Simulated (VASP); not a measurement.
# TePb: band edges, masses and strain, part 5 of 7

Aim: the gap of TePb, the masses at its band edges and their response to strain. The start is a cell from a database of measured crystal structures.

VASP 6.6.1, plane waves and PAW; the level of theory is named at each step.

So far, least gap on mesh and path (eV): step 3 (bands on a dense mesh) 0.669; step 7 (k-mesh 8×8×8, points per path segment 16) 0.669.

## Step 9: Bands of the strained cell, strain hydrostatic -0.5 %

Level of this step: PBEsol; plane waves and PAW (Te, Pb_d) (VASP).

The gap is read at the strained, relaxed geometry.

The input, INCAR:

```
SYSTEM = TePb
PREC = Accurate
ENCUT = 400
EDIFF = 1E-06
NELM = 100
ISMEAR = 0
SIGMA = 0.02
LREAL = .FALSE.
ALGO = Normal
GGA = PS
NBANDS = 22
LORBIT = 11
LWAVE = .FALSE.
LCHARG = .FALSE.
KPAR = 4
ISIF = 2
```

The input, POSCAR:

```
TePb
1.0
    0.0000000000      3.2148450000      3.2148450000
    3.2148450000      0.0000000000      3.2148450000
    3.2148450000      3.2148450000      0.0000000000
Te Pb
1 1
Direct
    0.5000000000      0.5000000000      0.5000000000
    0.0000000000      0.0000000000      0.0000000000
```

The input, KPOINTS:

```
Automatic mesh
0
Gamma
8 8 8
0 0 0
```

The input, KPOINTS_OPT:

```
Line mode
16
Line-mode
Reciprocal
  0.00000000   0.00000000   0.00000000 GAMMA
  0.50000000   0.00000000   0.50000000 X

  0.50000000   0.00000000   0.50000000 X
  0.50000000   0.25000000   0.75000000 W

  0.50000000   0.25000000   0.75000000 W
  0.37500000   0.37500000   0.75000000 K

  0.37500000   0.37500000   0.75000000 K
  0.00000000   0.00000000   0.00000000 GAMMA

  0.00000000   0.00000000   0.00000000 GAMMA
  0.50000000   0.50000000   0.50000000 L

  0.50000000   0.50000000   0.50000000 L
  0.62500000   0.25000000   0.62500000 U

  0.62500000   0.25000000   0.62500000 U
  0.50000000   0.25000000   0.75000000 W

  0.50000000   0.25000000   0.75000000 W
  0.50000000   0.50000000   0.50000000 L

  0.50000000   0.50000000   0.50000000 L
  0.37500000   0.37500000   0.75000000 K

  0.62500000   0.25000000   0.62500000 U
  0.50000000   0.00000000   0.50000000 X
```

PAW data sets: Te and Pb_d (PBE family, release 64).

The run is started by

```console
$ mpirun -np 4 vasp_std
```

The log of the run:

```text
[... set-up lines as in an earlier step ...]
 entering main loop
       N       E                     dE             d eps       ncg     rms          rms(c)
DAV:   1     0.154259596913E+03    0.15426E+03   -0.75091E+03  1312   0.722E+02
DAV:   2     0.300382357373E+01   -0.15126E+03   -0.14300E+03  1380   0.239E+02
DAV:   3    -0.802961459681E+01   -0.11033E+02   -0.10961E+02  1610   0.700E+01
DAV:   4    -0.835694972983E+01   -0.32734E+00   -0.32719E+00  1498   0.127E+01
DAV:   5    -0.837335236323E+01   -0.16403E-01   -0.16402E-01  1884   0.281E+00    0.347E+00
DAV:   6    -0.826409025721E+01    0.10926E+00   -0.18766E-01  1886   0.285E+00    0.209E+00
DAV:   7    -0.825833030343E+01    0.57600E-02   -0.63247E-02  1756   0.108E+00    0.900E-01
DAV:   8    -0.825871352934E+01   -0.38323E-03   -0.77544E-03  1708   0.753E-01    0.168E-01
DAV:   9    -0.825855243970E+01    0.16109E-03   -0.11366E-03  1968   0.313E-01    0.724E-02
DAV:  10    -0.825855589771E+01   -0.34580E-05   -0.95477E-05  1630   0.673E-02    0.182E-02
DAV:  11    -0.825855633085E+01   -0.43315E-06   -0.30967E-05  1796   0.400E-02    0.161E-02
DAV:  12    -0.825855595707E+01    0.37379E-06   -0.25507E-06  1482   0.716E-03
   1 F= -.82585560E+01 E0= -.82585560E+01  d E =-.634763E-28
 Start KPOINTS_OPT (optional k-point list driver)
k-point batch [1-29\160]
       N       E                     dE             ncg
DAV:   1     0.161851553341E+04   -0.10310E+05     1292
DAV:   2    -0.273167290281E+04   -0.43502E+04     1416
DAV:   3    -0.304699565230E+04   -0.31532E+03     1646
DAV:   4    -0.305515503222E+04   -0.81594E+01     1490
DAV:   5    -0.305555629743E+04   -0.40127E+00     1868
DAV:   6    -0.305556789872E+04   -0.11601E-01     1660
DAV:   7    -0.305556800212E+04   -0.10341E-03     1866
DAV:   8    -0.305556800328E+04   -0.11541E-05     1296
DAV:   9    -0.305556800344E+04   -0.15810E-06     1106
[...]
k-point batch [146-160\160]
       N       E                     dE             ncg
DAV:   1     0.827675637935E+04   -0.79199E+04      676
DAV:   2     0.610955674069E+04   -0.21672E+04      684
DAV:   3     0.594998131909E+04   -0.15958E+03      948
DAV:   4     0.594598859243E+04   -0.39927E+01      796
DAV:   5     0.594581744454E+04   -0.17115E+00      922
DAV:   6     0.594580897759E+04   -0.84669E-02      900
DAV:   7     0.594580892777E+04   -0.49816E-04      902
DAV:   8     0.594580892715E+04   -0.62964E-06      700
```

Elapsed: 16 s, on 4 MPI ranks of Intel Xeon 6975P-C (Granite Rapids), shared host; peak memory 0.76 GiB; 61 s of CPU time.

From OUTCAR (step 9):

```text
   NELECT =      20.0000    total number of electrons

 E-fermi :   5.8075

 k-point     1 :       0.0000    0.0000    0.0000
  band No.  band energies     occupation
    ...
      6      -6.5046      2.00000
      7       0.0794      2.00000
      8       4.2643      2.00000
      9       4.2643      2.00000
     10       4.2643      2.00000
     11       9.7296      0.00000
     12       9.7296      0.00000
     13       9.7296      0.00000
     14      11.3790      0.00000
     15      11.3790      0.00000
    ...

  Total        0.1048780      0.1048780      0.1048780      0.0000000      0.0000000      0.0000000
  in kB        2.5286279      2.5286279      2.5286279      0.0000000      0.0000000      0.0000000
  external PRESSURE =       2.5286279 kB  Pullay stress =       0.0000000 kB

 POSITION                                       TOTAL-FORCE (eV/Angst)
 -----------------------------------------------------------------------------------
      3.21484      3.21484      3.21484         0.000000     -0.000000     -0.000000
      0.00000      0.00000      0.00000        -0.000000      0.000000      0.000000
 -----------------------------------------------------------------------------------
    total drift:                               -0.000000      0.000000      0.000000

  FREE ENERGIE OF THE ION-ELECTRON SYSTEM (eV)
  ---------------------------------------------------
  free  energy   TOTEN  =        -8.2585559571 eV

  energy  without entropy=       -8.2585559571  energy(sigma->0) =       -8.25855596

[... 9 parts as in an earlier step ...]

[... 8 further parts left out ...]
```

Numbers from this step:

| Property | Result |
| --- | --- |
| bands | 22 |
| Fermi energy | 5.808 eV |
| pressure | 0.2529 GPa |
| least gap on mesh and path | 0.6359 eV |
| least direct gap on mesh and path | 0.6360 eV |
| valence top at k | 0.5, 0.5, 0.5 |

Electronic bands along the path, in eV, zero at the valence-band top; v1 is the highest filled band, c1 the lowest empty one:

| point | v4 | v3 | v2 | v1 | c1 | c2 | c3 | c4 |
| --- | --- | --- | --- | --- | --- | --- | --- | --- |
| Γ | -5.58 | -1.39 | -1.39 | -1.39 | 4.07 | 4.07 | 4.07 | 5.72 |
| 0.47 of the way | -6.79 | -2.15 | -2.15 | -1.16 | 2.29 | 4.03 | 4.43 | 4.43 |
| X | -7.33 | -4.64 | -2.89 | -2.89 | 3.14 | 5.51 | 5.51 | 6.77 |
| 0.53 of the way | -7.76 | -4.42 | -3.28 | -1.80 | 3.49 | 3.87 | 5.87 | 6.26 |
| W | -8.06 | -3.91 | -3.91 | -0.37 | 1.62 | 5.17 | 5.17 | 6.85 |
| 0.47 of the way | -8.05 | -4.15 | -3.37 | -1.00 | 2.29 | 4.53 | 5.73 | 5.91 |
| K | -8.04 | -4.25 | -2.38 | -2.15 | 3.55 | 3.79 | 5.05 | 5.97 |
| 0.47 of the way | -7.50 | -2.68 | -0.80 | -0.17 | 1.24 | 1.53 | 4.27 | 6.18 |
| Γ | -5.58 | -1.39 | -1.39 | -1.39 | 4.07 | 4.07 | 4.07 | 5.72 |
| 0.47 of the way | -6.91 | -1.25 | -1.25 | -0.74 | 2.21 | 2.55 | 2.55 | 5.75 |
| L | -8.69 | -0.92 | -0.92 | 0.00 | 0.64 | 1.20 | 1.20 | 8.30 |
| 0.47 of the way | -8.50 | -2.70 | -1.57 | -1.17 | 1.97 | 2.17 | 3.64 | 6.81 |
| U | -8.04 | -4.25 | -2.38 | -2.15 | 3.55 | 3.79 | 5.05 | 5.97 |
| 0.47 of the way | -8.04 | -4.18 | -3.25 | -1.14 | 2.45 | 4.45 | 5.74 | 5.78 |
| W | -8.06 | -3.91 | -3.91 | -0.37 | 1.62 | 5.17 | 5.17 | 6.85 |
| 0.53 of the way | -8.45 | -2.74 | -2.50 | -0.49 | 1.23 | 3.34 | 3.83 | 6.83 |
| L | -8.69 | -0.92 | -0.92 | 0.00 | 0.64 | 1.20 | 1.20 | 8.30 |
| 0.53 of the way | -8.45 | -3.00 | -1.69 | -1.33 | 2.21 | 2.39 | 4.06 | 6.54 |
| K | -8.04 | -4.25 | -2.38 | -2.15 | 3.55 | 3.79 | 5.05 | 5.97 |
| jump to U | -8.04 | -4.25 | -2.38 | -2.15 | 3.55 | 3.79 | 5.05 | 5.97 |
| 0.47 of the way | -7.60 | -4.53 | -2.74 | -2.65 | 3.51 | 4.87 | 5.03 | 6.51 |
| X | -7.33 | -4.64 | -2.89 | -2.89 | 3.14 | 5.51 | 5.51 | 6.77 |

Of the projections kept (Te, Pb), the largest for each band there; the rest of the weight can lie on other orbitals:

| point | v4 | v3 | v2 | v1 | c1 | c2 | c3 | c4 |
| --- | --- | --- | --- | --- | --- | --- | --- | --- |
| Γ | Pb 0.62 | Te 0.79 | Te 0.79 | Te 0.79 | Pb 0.77 | Pb 0.77 | Pb 0.77 | Te 0.61 |
| X | Pb 0.85 | Te 0.63 | Te 0.69 | Te 0.69 | Te 0.53 | Pb 0.58 | Pb 0.58 | Te 0.63 |
| W | Pb 0.96 | Te 0.65 | Te 0.65 | Te 0.82 | Pb 0.84 | Te 0.78 | Te 0.78 | Pb 0.71 |
| K | Pb 0.93 | Te 0.64 | Te 0.72 | Te 0.60 | Te 0.58 | Pb 0.60 | Pb 0.74 | Te 0.67 |
| Γ | Pb 0.62 | Te 0.79 | Te 0.79 | Te 0.79 | Pb 0.77 | Pb 0.77 | Pb 0.77 | Te 0.61 |
| L | Pb 0.91 | Te 0.94 | Te 0.94 | Te 0.59 | Pb 0.64 | Pb 0.91 | Pb 0.91 | Te 0.80 |

For the least gap on mesh and path, step 7 gave 0.669 eV; this run, with strain hydrostatic -0.5 %, gives 0.636 eV.

## Step 10: Strained cell, atoms relaxed, strain hydrostatic 0.5 %

INCAR: that of step 9 with these lines changed.

```diff
@@ -10,3 +10,3 @@
 GGA = PS
-NBANDS = 22
+NBANDS = 16
 LORBIT = 11
@@ -15,2 +15,5 @@
 KPAR = 4
+IBRION = 2
+NSW = 30
 ISIF = 2
+EDIFFG = -0.003
```

The input, POSCAR:

```
TePb
1.0
    0.0000000000      3.2471550000      3.2471550000
    3.2471550000      0.0000000000      3.2471550000
    3.2471550000      3.2471550000      0.0000000000
Te Pb
1 1
Direct
    0.5000000000      0.5000000000      0.5000000000
    0.0000000000      0.0000000000      0.0000000000
```

KPOINTS is that of step 9.

The run is started by

```console
$ mpirun -np 4 vasp_std
```

The log of the run:

```text
[... set-up lines as in an earlier step ...]
 entering main loop
       N       E                     dE             d eps       ncg     rms          rms(c)
DAV:   1     0.141196715908E+03    0.14120E+03   -0.79652E+03   928   0.100E+03
DAV:   2     0.437907101579E+00   -0.14076E+03   -0.13755E+03  1016   0.284E+02
DAV:   3    -0.816748859404E+01   -0.86054E+01   -0.85858E+01  1168   0.771E+01
DAV:   4    -0.837294282489E+01   -0.20545E+00   -0.20542E+00  1208   0.149E+01
[...]
DAV:  10    -0.825400739088E+01   -0.60441E-05   -0.93283E-05  1176   0.804E-02    0.216E-02
DAV:  11    -0.825401011851E+01   -0.27276E-05   -0.12429E-05  1272   0.218E-02    0.779E-03
DAV:  12    -0.825401014584E+01   -0.27330E-07   -0.57018E-07   736   0.948E-03
   1 F= -.82540101E+01 E0= -.82540101E+01  d E =-.825401E+01
[...]
reached required accuracy - stopping structural energy minimisation
```

It took 4 s on 4 MPI ranks; peak memory 0.66 GiB.

Parts of OUTCAR (step 10):

```text
  Total       -0.4449083     -0.4449083     -0.4449083      0.0000000     -0.0000000      0.0000000
  in kB      -10.4097907    -10.4097907    -10.4097907      0.0000000     -0.0000000      0.0000000
  external PRESSURE =     -10.4097907 kB  Pullay stress =       0.0000000 kB

 POSITION                                       TOTAL-FORCE (eV/Angst)
 -----------------------------------------------------------------------------------
      3.24715      3.24715      3.24715         0.000000      0.000000      0.000000
      0.00000      0.00000      0.00000         0.000000      0.000000      0.000000
 -----------------------------------------------------------------------------------
    total drift:                               -0.000000      0.000000      0.000000

  FREE ENERGIE OF THE ION-ELECTRON SYSTEM (eV)
  ---------------------------------------------------
  free  energy   TOTEN  =        -8.2540101458 eV

  energy  without entropy=       -8.2540101458  energy(sigma->0) =       -8.25401015

[... 2 parts as in an earlier step ...]

[... 2 further parts left out ...]
[key lines of the parts left out:]
E-fermi :   5.3850
```

The forces vanish from the start, and no atom moves.

## Step 11: Bands of the strained cell, strain hydrostatic 0.5 %

INCAR: that of step 10 with these lines changed.

```diff
@@ -10,3 +10,3 @@
 GGA = PS
-NBANDS = 16
+NBANDS = 22
 LORBIT = 11
@@ -15,5 +15,2 @@
 KPAR = 4
-IBRION = 2
-NSW = 30
 ISIF = 2
-EDIFFG = -0.003
```

POSCAR is that of step 10.

KPOINTS is that of step 10.

KPOINTS_OPT is that of step 9.

The run is started by

```console
$ mpirun -np 4 vasp_std
```

The log of the run:

```text
[... set-up lines as in an earlier step ...]
 entering main loop
       N       E                     dE             d eps       ncg     rms          rms(c)
DAV:   1     0.148310176693E+03    0.14831E+03   -0.75645E+03  1276   0.724E+02
DAV:   2     0.221796232853E+01   -0.14609E+03   -0.13876E+03  1360   0.229E+02
DAV:   3    -0.808025139880E+01   -0.10298E+02   -0.10236E+02  1576   0.676E+01
DAV:   4    -0.836776961597E+01   -0.28752E+00   -0.28739E+00  1576   0.121E+01
[...]
DAV:  10    -0.825401133188E+01   -0.15346E-04   -0.87659E-05  1524   0.534E-02    0.207E-02
DAV:  11    -0.825401064138E+01    0.69050E-06   -0.30585E-05  1862   0.405E-02    0.120E-02
DAV:  12    -0.825401037695E+01    0.26443E-06   -0.31613E-06  1510   0.746E-03
   1 F= -.82540104E+01 E0= -.82540104E+01  d E =-.805089E-27
 Start KPOINTS_OPT (optional k-point list driver)
k-point batch [1-29\160]
       N       E                     dE             ncg
DAV:   1     0.137519142665E+04   -0.10484E+05     1284
DAV:   2    -0.291284670272E+04   -0.42880E+04     1378
DAV:   3    -0.321735495002E+04   -0.30451E+03     1658
DAV:   4    -0.322542238318E+04   -0.80674E+01     1582
DAV:   5    -0.322582263154E+04   -0.40025E+00     1802
DAV:   6    -0.322583674430E+04   -0.14113E-01     1718
DAV:   7    -0.322583688635E+04   -0.14205E-03     1818
DAV:   8    -0.322583688812E+04   -0.17724E-05     1358
DAV:   9    -0.322583688833E+04   -0.20948E-06     1108
[...]
k-point batch [146-160\160]
       N       E                     dE             ncg
DAV:   1     0.812817601357E+04   -0.78413E+04      660
DAV:   2     0.593184104558E+04   -0.21963E+04      704
DAV:   3     0.577290769164E+04   -0.15893E+03      892
DAV:   4     0.576889223219E+04   -0.40155E+01      832
DAV:   5     0.576872919629E+04   -0.16304E+00      928
DAV:   6     0.576872515716E+04   -0.40391E-02      890
DAV:   7     0.576872511161E+04   -0.45556E-04      952
DAV:   8     0.576872511119E+04   -0.41867E-06      674
```

Elapsed: 17 s, on 4 MPI ranks; peak memory 0.76 GiB.

OUTCAR, selected parts (step 11):

```text
  Total       -0.4449874     -0.4449874     -0.4449874      0.0000000      0.0000000      0.0000000
  in kB      -10.4116424    -10.4116424    -10.4116424      0.0000000      0.0000000      0.0000000
  external PRESSURE =     -10.4116424 kB  Pullay stress =       0.0000000 kB

 POSITION                                       TOTAL-FORCE (eV/Angst)
 -----------------------------------------------------------------------------------
      3.24715      3.24715      3.24715         0.000000     -0.000000      0.000000
      0.00000      0.00000      0.00000        -0.000000      0.000000     -0.000000
 -----------------------------------------------------------------------------------
    total drift:                               -0.000000      0.000000      0.000000

  FREE ENERGIE OF THE ION-ELECTRON SYSTEM (eV)
  ---------------------------------------------------
  free  energy   TOTEN  =        -8.2540103769 eV

  energy  without entropy=       -8.2540103769  energy(sigma->0) =       -8.25401038

[... 2 parts as in an earlier step ...]

[... 1 further part left out ...]
[key lines of the parts left out:]
E-fermi :   5.4097
```

The run ends at a pressure of -1.04 GPa.

## Step 12: Strained cell, atoms relaxed, strain along x -0.5 %

INCAR: that of step 11 with these lines changed.

```diff
@@ -10,3 +10,3 @@
 GGA = PS
-NBANDS = 22
+NBANDS = 16
 LORBIT = 11
@@ -15,2 +15,5 @@
 KPAR = 4
+IBRION = 2
+NSW = 30
 ISIF = 2
+EDIFFG = -0.003
```

The input, POSCAR:

```
TePb
1.0
    0.0000000000      3.2310000000      3.2310000000
    3.2148450000      0.0000000000      3.2310000000
    3.2148450000      3.2310000000      0.0000000000
Te Pb
1 1
Direct
    0.5000000000      0.5000000000      0.5000000000
    0.0000000000      0.0000000000      0.0000000000
```

KPOINTS is that of step 11.

The run is started by

```console
$ mpirun -np 4 vasp_std
```

The log of the run:

```text
[... set-up lines as in an earlier step ...]
 entering main loop
       N       E                     dE             d eps       ncg     rms          rms(c)
DAV:   1     0.138198265572E+03    0.13820E+03   -0.79011E+03  1904   0.986E+02
DAV:   2     0.294370541501E+00   -0.13790E+03   -0.13460E+03  2096   0.279E+02
DAV:   3    -0.817294102344E+01   -0.84673E+01   -0.84272E+01  2472   0.760E+01
DAV:   4    -0.837002132432E+01   -0.19708E+00   -0.19705E+00  2408   0.144E+01
[...]
DAV:  10    -0.825845986220E+01   -0.53529E-05   -0.83706E-05  2440   0.775E-02    0.217E-02
DAV:  11    -0.825846227559E+01   -0.24134E-05   -0.12647E-05  2624   0.232E-02    0.854E-03
DAV:  12    -0.825846229742E+01   -0.21824E-07   -0.58000E-07  1568   0.901E-03
   1 F= -.82584623E+01 E0= -.82584623E+01  d E =-.825846E+01
[...]
reached required accuracy - stopping structural energy minimisation
```

It took 5.8 s on 4 MPI ranks; peak memory 0.72 GiB; 21 s of CPU time.

From OUTCAR (step 12):

```text
  Total        0.0875694     -0.1650904     -0.1650904      0.0000000      0.0000000      0.0000000
  in kB        2.0902539     -3.9406563     -3.9406563      0.0000000      0.0000000      0.0000000
  external PRESSURE =      -1.9303529 kB  Pullay stress =       0.0000000 kB

 POSITION                                       TOTAL-FORCE (eV/Angst)
 -----------------------------------------------------------------------------------
      3.21484      3.23100      3.23100        -0.000000     -0.000000      0.000000
      0.00000      0.00000      0.00000         0.000000      0.000000     -0.000000
 -----------------------------------------------------------------------------------
    total drift:                               -0.000000      0.000000      0.000000

  FREE ENERGIE OF THE ION-ELECTRON SYSTEM (eV)
  ---------------------------------------------------
  free  energy   TOTEN  =        -8.2584622974 eV

  energy  without entropy=       -8.2584622974  energy(sigma->0) =       -8.25846230

[... 1 part as in an earlier step ...]

[... 3 further parts left out ...]
[key lines of the parts left out:]
E-fermi :   5.6721
```

The run keeps the 16 symmetry operations of its start, so it cannot find a distortion of lower symmetry.

The forces vanish from the start, and no atom moves.

(Continued in part 6 of 7.)

[Lines on the potential files, build, host, timing and source positions are cut from VASP's logs without a mark.]

[Logs are printed without paths, hosts, clocks, repeated set-up lines and the standing remarks that a program may print on its own settings, such as how far it seeks lower states.]

[Hosts, paths, dates, database ids (printed as entryN), source tags and the programs' standing remarks are cut or masked in the printed files.]

[In band tables of VASP the shares of atoms and orbitals are scaled to a sum of 1 inside the atoms' spheres.]
